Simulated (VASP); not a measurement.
# MgC2 (Immm) in VASP: single point with PBEsol

Aim: the single point of MgC2 with PBEsol.

Program: VASP 6.6.1. These are calculated values, not measurements. Logs are shortened: lines on timing, memory, paths and dates and some standing lists are left out, and cuts for length are marked.

### 1 The cell of the first run

It takes space group Immm (No. 71, orthorhombic). The conventional cell has a = 3.502 Å, b = 4.352 Å, c = 4.896 Å, α = 90.00°, β = 90.00°, γ = 90.00°. Within 3.1 Å of Mg (site symmetry mmm) lie 8 C at 2.34 to 2.53 Å. C (site symmetry m2m) has 1 C at 1.25 Å within 1.7 Å.

### 2 Single point, PBEsol (Ca replaced by Mg, lengths x 0.936, strained)

Contents of INCAR:

```
SYSTEM = MgC2
  PREC = Accurate
  ENCUT = 840
  EDIFF = 1E-6
  ISMEAR = 0
  SIGMA = 0.02
  LREAL = .FALSE.
  LASPH = .TRUE.
  NELM = 120
  ALGO = Normal
  ISIF = 2
  LWAVE = .FALSE.
  LCHARG = .FALSE.
  GGA = PS
  NBANDS = 16
  GGA_COMPAT = .FALSE.
```

Contents of KPOINTS:

```
Automatic mesh
0
G
  10 10 10
  0 0 0
```

Contents of POSCAR:

```
MgC2
1.0
   -1.7509808426      2.1761502062      2.4481318345
    1.7509808426     -2.1761502062      2.4481318345
    1.7509808426      2.1761502062     -2.4481318345
Mg C
1 2
Direct
    0.0000000000      0.0000000000      0.0000000000
    0.3562008311      0.5000000000      0.8562008311
    0.6437991689      0.5000000000      0.1437991689
```

Potentials or basis: VASP PAW PBE potentials, release 64 (Mg_sv, C).

Command:

```
$ cat potpaw_PBE.64/Mg_sv/POTCAR potpaw_PBE.64/C/POTCAR > POTCAR
$ mpirun -np 1 vasp_std > vasp.out
```

OUTCAR:

```text
SYSTEM = MgC2
   PREC = Accurate
   ENCUT = 840
   EDIFF = 1E-6
   ISMEAR = 0
   LREAL = .FALSE.
   LASPH = .TRUE.
   NELM = 120
   ISIF = 2
   GGA = PS

 ion  position               nearest neighbor table
   1  0.000  0.000  0.000-
   2  0.356  0.500  0.856-   3 1.25
   3  0.644  0.500  0.144-   2 1.25

  LATTYP: Found a body centered orthorhombic cell.
 ALAT       =     3.5019616852
 B/A-ratio  =     1.2428178272
 C/A-ratio  =     1.3981488403

  Lattice vectors:

 A1 = (  -1.7509808426,   2.1761502062,   2.4481318345)
 A2 = (   1.7509808426,  -2.1761502062,   2.4481318345)
 A3 = (   1.7509808426,   2.1761502062,  -2.4481318345)

Analysis of symmetry for initial positions (statically):
=====================================================================
 Subroutine PRICEL returns:
 Original cell was already a primitive cell.

 Routine SETGRP: Setting up the symmetry group for a
 body centered orthorhombic supercell.

 Subroutine GETGRP returns: Found  8 space group operations
 (whereof  8 operations were pure point group operations)
 out of a pool of  8 trial point group operations.

The static configuration has the point symmetry D_2h.

Analysis of symmetry for dynamics (positions and initial velocities):
=====================================================================
 Subroutine PRICEL returns:
 Original cell was already a primitive cell.

 Routine SETGRP: Setting up the symmetry group for a
 body centered orthorhombic supercell.

 Subroutine GETGRP returns: Found  8 space group operations
 (whereof  8 operations were pure point group operations)
 out of a pool of  8 trial point group operations.

The dynamic configuration has the point symmetry D_2h.

 Subroutine INISYM returns: Found  8 space group operations
 (whereof  8 operations are pure point group operations),
 and found     1 'primitive' translations

----------------------------------------------------------------------------------------

                                     Primitive cell

  volume of cell :      37.3134

  direct lattice vectors                    reciprocal lattice vectors
    -1.750980843  2.176150206  2.448131834     0.000000000  0.229763552  0.204237367
     1.750980843 -2.176150206  2.448131834     0.285554238  0.000000000  0.204237367
     1.750980843  2.176150206 -2.448131834     0.285554238  0.229763552  0.000000000

  length of vectors
[... 83 lines left out ...]
   NELM   =    120;   NELMIN=  2; NELMDL= -5     # of ELM steps
   EDIFF  = 0.1E-05   stopping-criterion for ELM
   LREAL  =      F    real-space projection
   EDIFFG = 0.1E-04   stopping-criterion for IOM
   NSW    =      0    number of steps for IOM
   IBRION =     -1    ionic relax: 0-MD 1-quasi-New 2-CG
   NFREE  =      0    steps in history (QN), initial steepest desc. (CG)
   ISIF   =      2    stress and relaxation
   ISYM   =      2    0-nonsym 1-usesym 2-fastsym
   POTIM  = 0.5000    time-step for ionic-motion
   TEBEG  =    0.0;   TEEND  =   0.0 temperature during run
   PSTRESS=    0.0 pullay stress
   NELECT =      18.0000    total number of electrons
   NUPDOWN=      -1.0000    fix difference up-down
   EMIN   =  10.00;   EMAX   =-10.00  energy-range for DOS
   EFERMI =   0.00;   METHOD = LEGACY
   ISMEAR =     0;   SIGMA  =   0.02  broadening in eV -4-tet -1-fermi 0-gaus
   EFERMI_NEDOS =   21; number of points for ismear=-14 and -15
   IALGO  =     38    algorithm
   IMIX   =      4    mixing-type and parameters
     AMIX     =   0.40;   BMIX     =  1.00
     AMIX_MAG =   1.60;   BMIX_MAG =  1.00
  volume/ion in A,a.u.               =      12.44        83.93
  Fermi-wavevector in a.u.,A,eV,Ry     =   1.283938  2.426291 22.429153  1.648496
  Thomas-Fermi vector in A             =   2.416161
   LORBIT       =      0    0 simple, 1 ext, 2 COOP (PROOUT), +10 PAW based schemes
   GGA     = PS    functional components
   LHFCALC =     F    Hartree Fock is set to
   AEXX    =    0.0000 exact exchange contribution
   IVDW    =     0    specifies the selected vdW correction
   LEPSILON=     F    determine dielectric tensor
   LRPA    =     F    only Hartree local field effects (RPA)
 non-spin polarized calculation
 Gauss-broadening in eV      SIGMA  =   0.02
  energy-cutoff  :      840.00
  volume of cell :       37.31
 maximum number of plane-waves:      2082
   NGX = 17   NGY = 17   NGZ = 17

 number of electron      18.0000008 magnetization

 Free energy of the ion-electron system (eV)
  ---------------------------------------------------
  ext. energy  EPLUGINS =         0.00000000
  ---------------------------------------------------
  free energy    TOTEN  =       -19.41706627 eV

  energy without entropy =      -19.41706627  energy(sigma->0) =      -19.41706627

 E-fermi :   1.5058     XC(G=0): -10.0364

 val. band max:        1.3966206725   @ k =   0.3000   0.3000   0.2000
 cond. band min:       3.7947458119   @ k =   0.5000   0.5000  -0.0000
 fundamental gap:      2.3981251394
 Fermi energy:         1.5057836400

 k-point     1 :       0.0000    0.0000    0.0000
  band No.  band energies     occupation
      1     -72.0975      2.00000
      2     -39.0647      2.00000
      3     -39.0592      2.00000
      4     -39.0087      2.00000
      5     -11.8308      2.00000
      6      -2.1336      2.00000
[... 433 lines left out ...]
      3     -39.0601      2.00000
      4     -39.0114      2.00000
      5     -11.4252      2.00000
      6      -3.3944      2.00000
[... 8 lines left out ...]
     15      13.9688      0.00000
     16      14.8086      0.00000

 [... further k-points ...]

------------------------ aborting loop because EDIFF is reached ----------------------------------------

  FORCE on cell =-STRESS in cart. coord.  units (eV):
  Direction    XX          YY          ZZ          XY          YZ          ZX
  --------------------------------------------------------------------------------------
  -------------------------------------------------------------------------------------
  Total       -1.6522424      1.9016102     -1.1863831      0.0000000      0.0000000      0.0000000
  in kB      -70.9445923     81.6520386    -50.9413537      0.0000000      0.0000000      0.0000000
  external PRESSURE =     -13.4113025 kB  Pullay stress =       0.0000000 kB

 VOLUME and BASIS-vectors are now :
 -----------------------------------------------------------------------------
  energy-cutoff  :      840.00
  volume of cell :       37.31
      direct lattice vectors                 reciprocal lattice vectors
    -1.750980843  2.176150206  2.448131834     0.000000000  0.229763552  0.204237367
     1.750980843 -2.176150206  2.448131834     0.285554238  0.000000000  0.204237367
     1.750980843  2.176150206 -2.448131834     0.285554238  0.229763552  0.000000000

 POSITION                                       TOTAL-FORCE (eV/Angst)
 -----------------------------------------------------------------------------------
      0.00000      0.00000      0.00000         0.000000      0.000000     -0.000000
      1.75098      1.55029      0.00000         0.000000     -0.201507      0.000000
      0.00000      0.62586      2.44813         0.000000      0.201507     -0.000000
 -----------------------------------------------------------------------------------
    total drift:                                0.000000     -0.000000     -0.000000

  FREE ENERGIE OF THE ION-ELECTRON SYSTEM (eV)
  ---------------------------------------------------
  free  energy   TOTEN  =       -19.4170662686 eV

  energy  without entropy=      -19.4170662686  energy(sigma->0) =      -19.41706627
```

OSZICAR:

```text
N       E                     dE             d eps       ncg     rms          rms(c)
DAV:   1     0.143696263515E+03    0.14370E+03   -0.13577E+04  5472   0.166E+03
DAV:   2    -0.154788785267E+02   -0.15918E+03   -0.15380E+03  6992   0.375E+02
DAV:   3    -0.219901474582E+02   -0.65113E+01   -0.64862E+01  8272   0.728E+01
DAV:   4    -0.220689526696E+02   -0.78805E-01   -0.78789E-01  6296   0.802E+00
DAV:   5    -0.220706935969E+02   -0.17409E-02   -0.17409E-02  7632   0.911E-01    0.955E+00
DAV:   6    -0.196880028275E+02    0.23827E+01   -0.27375E+00  6264   0.112E+01    0.443E+00
DAV:   7    -0.194239328730E+02    0.26407E+00   -0.11827E+00  7264   0.687E+00    0.170E+00
DAV:   8    -0.194215239728E+02    0.24089E-02   -0.11796E-01  6016   0.245E+00    0.326E-01
DAV:   9    -0.194169408076E+02    0.45832E-02   -0.12368E-02  6312   0.818E-01    0.122E-01
DAV:  10    -0.194170651700E+02   -0.12436E-03   -0.91276E-04  6864   0.250E-01    0.284E-02
DAV:  11    -0.194170672401E+02   -0.20701E-05   -0.51428E-05  7392   0.572E-02    0.695E-03
DAV:  12    -0.194170659875E+02    0.12526E-05   -0.48907E-06  6512   0.157E-02    0.680E-03
DAV:  13    -0.194170662686E+02   -0.28109E-06   -0.74312E-07  4128   0.764E-03
   1 F= -.19417066E+02 E0= -.19417066E+02  d E =-.640028E-17
```

It took 3.3 min on 1 thread of Intel Xeon 6975P-C (Granite Rapids), shared host; peak memory 0.33 GiB.

Results:

```
Free energy            : -19.4171 eV
Pressure               : -1.3 GPa
Largest force          : 0.202 eV/Å
Band gap on the k mesh : 2.40 eV (least direct gap 2.78 eV)
```

Forces on the atoms (eV/Å):
```
Mg   0.000  0.000  0.000
C    0.000 -0.202  0.000
C    0.000  0.202  0.000
```

Stress tensor (GPa, compression positive):
```
-7.09  0.00  0.00
 0.00  8.17  0.00
 0.00  0.00 -5.09
```

Caveat: the cell differs from its parent crystal (Ca replaced by Mg, lengths x 0.936, strained); the stress differs along the axes, from -7 to 8 GPa; the PAW data sets were made with another functional, which shifts forces and pressure a little. A k mesh can miss the band edges.
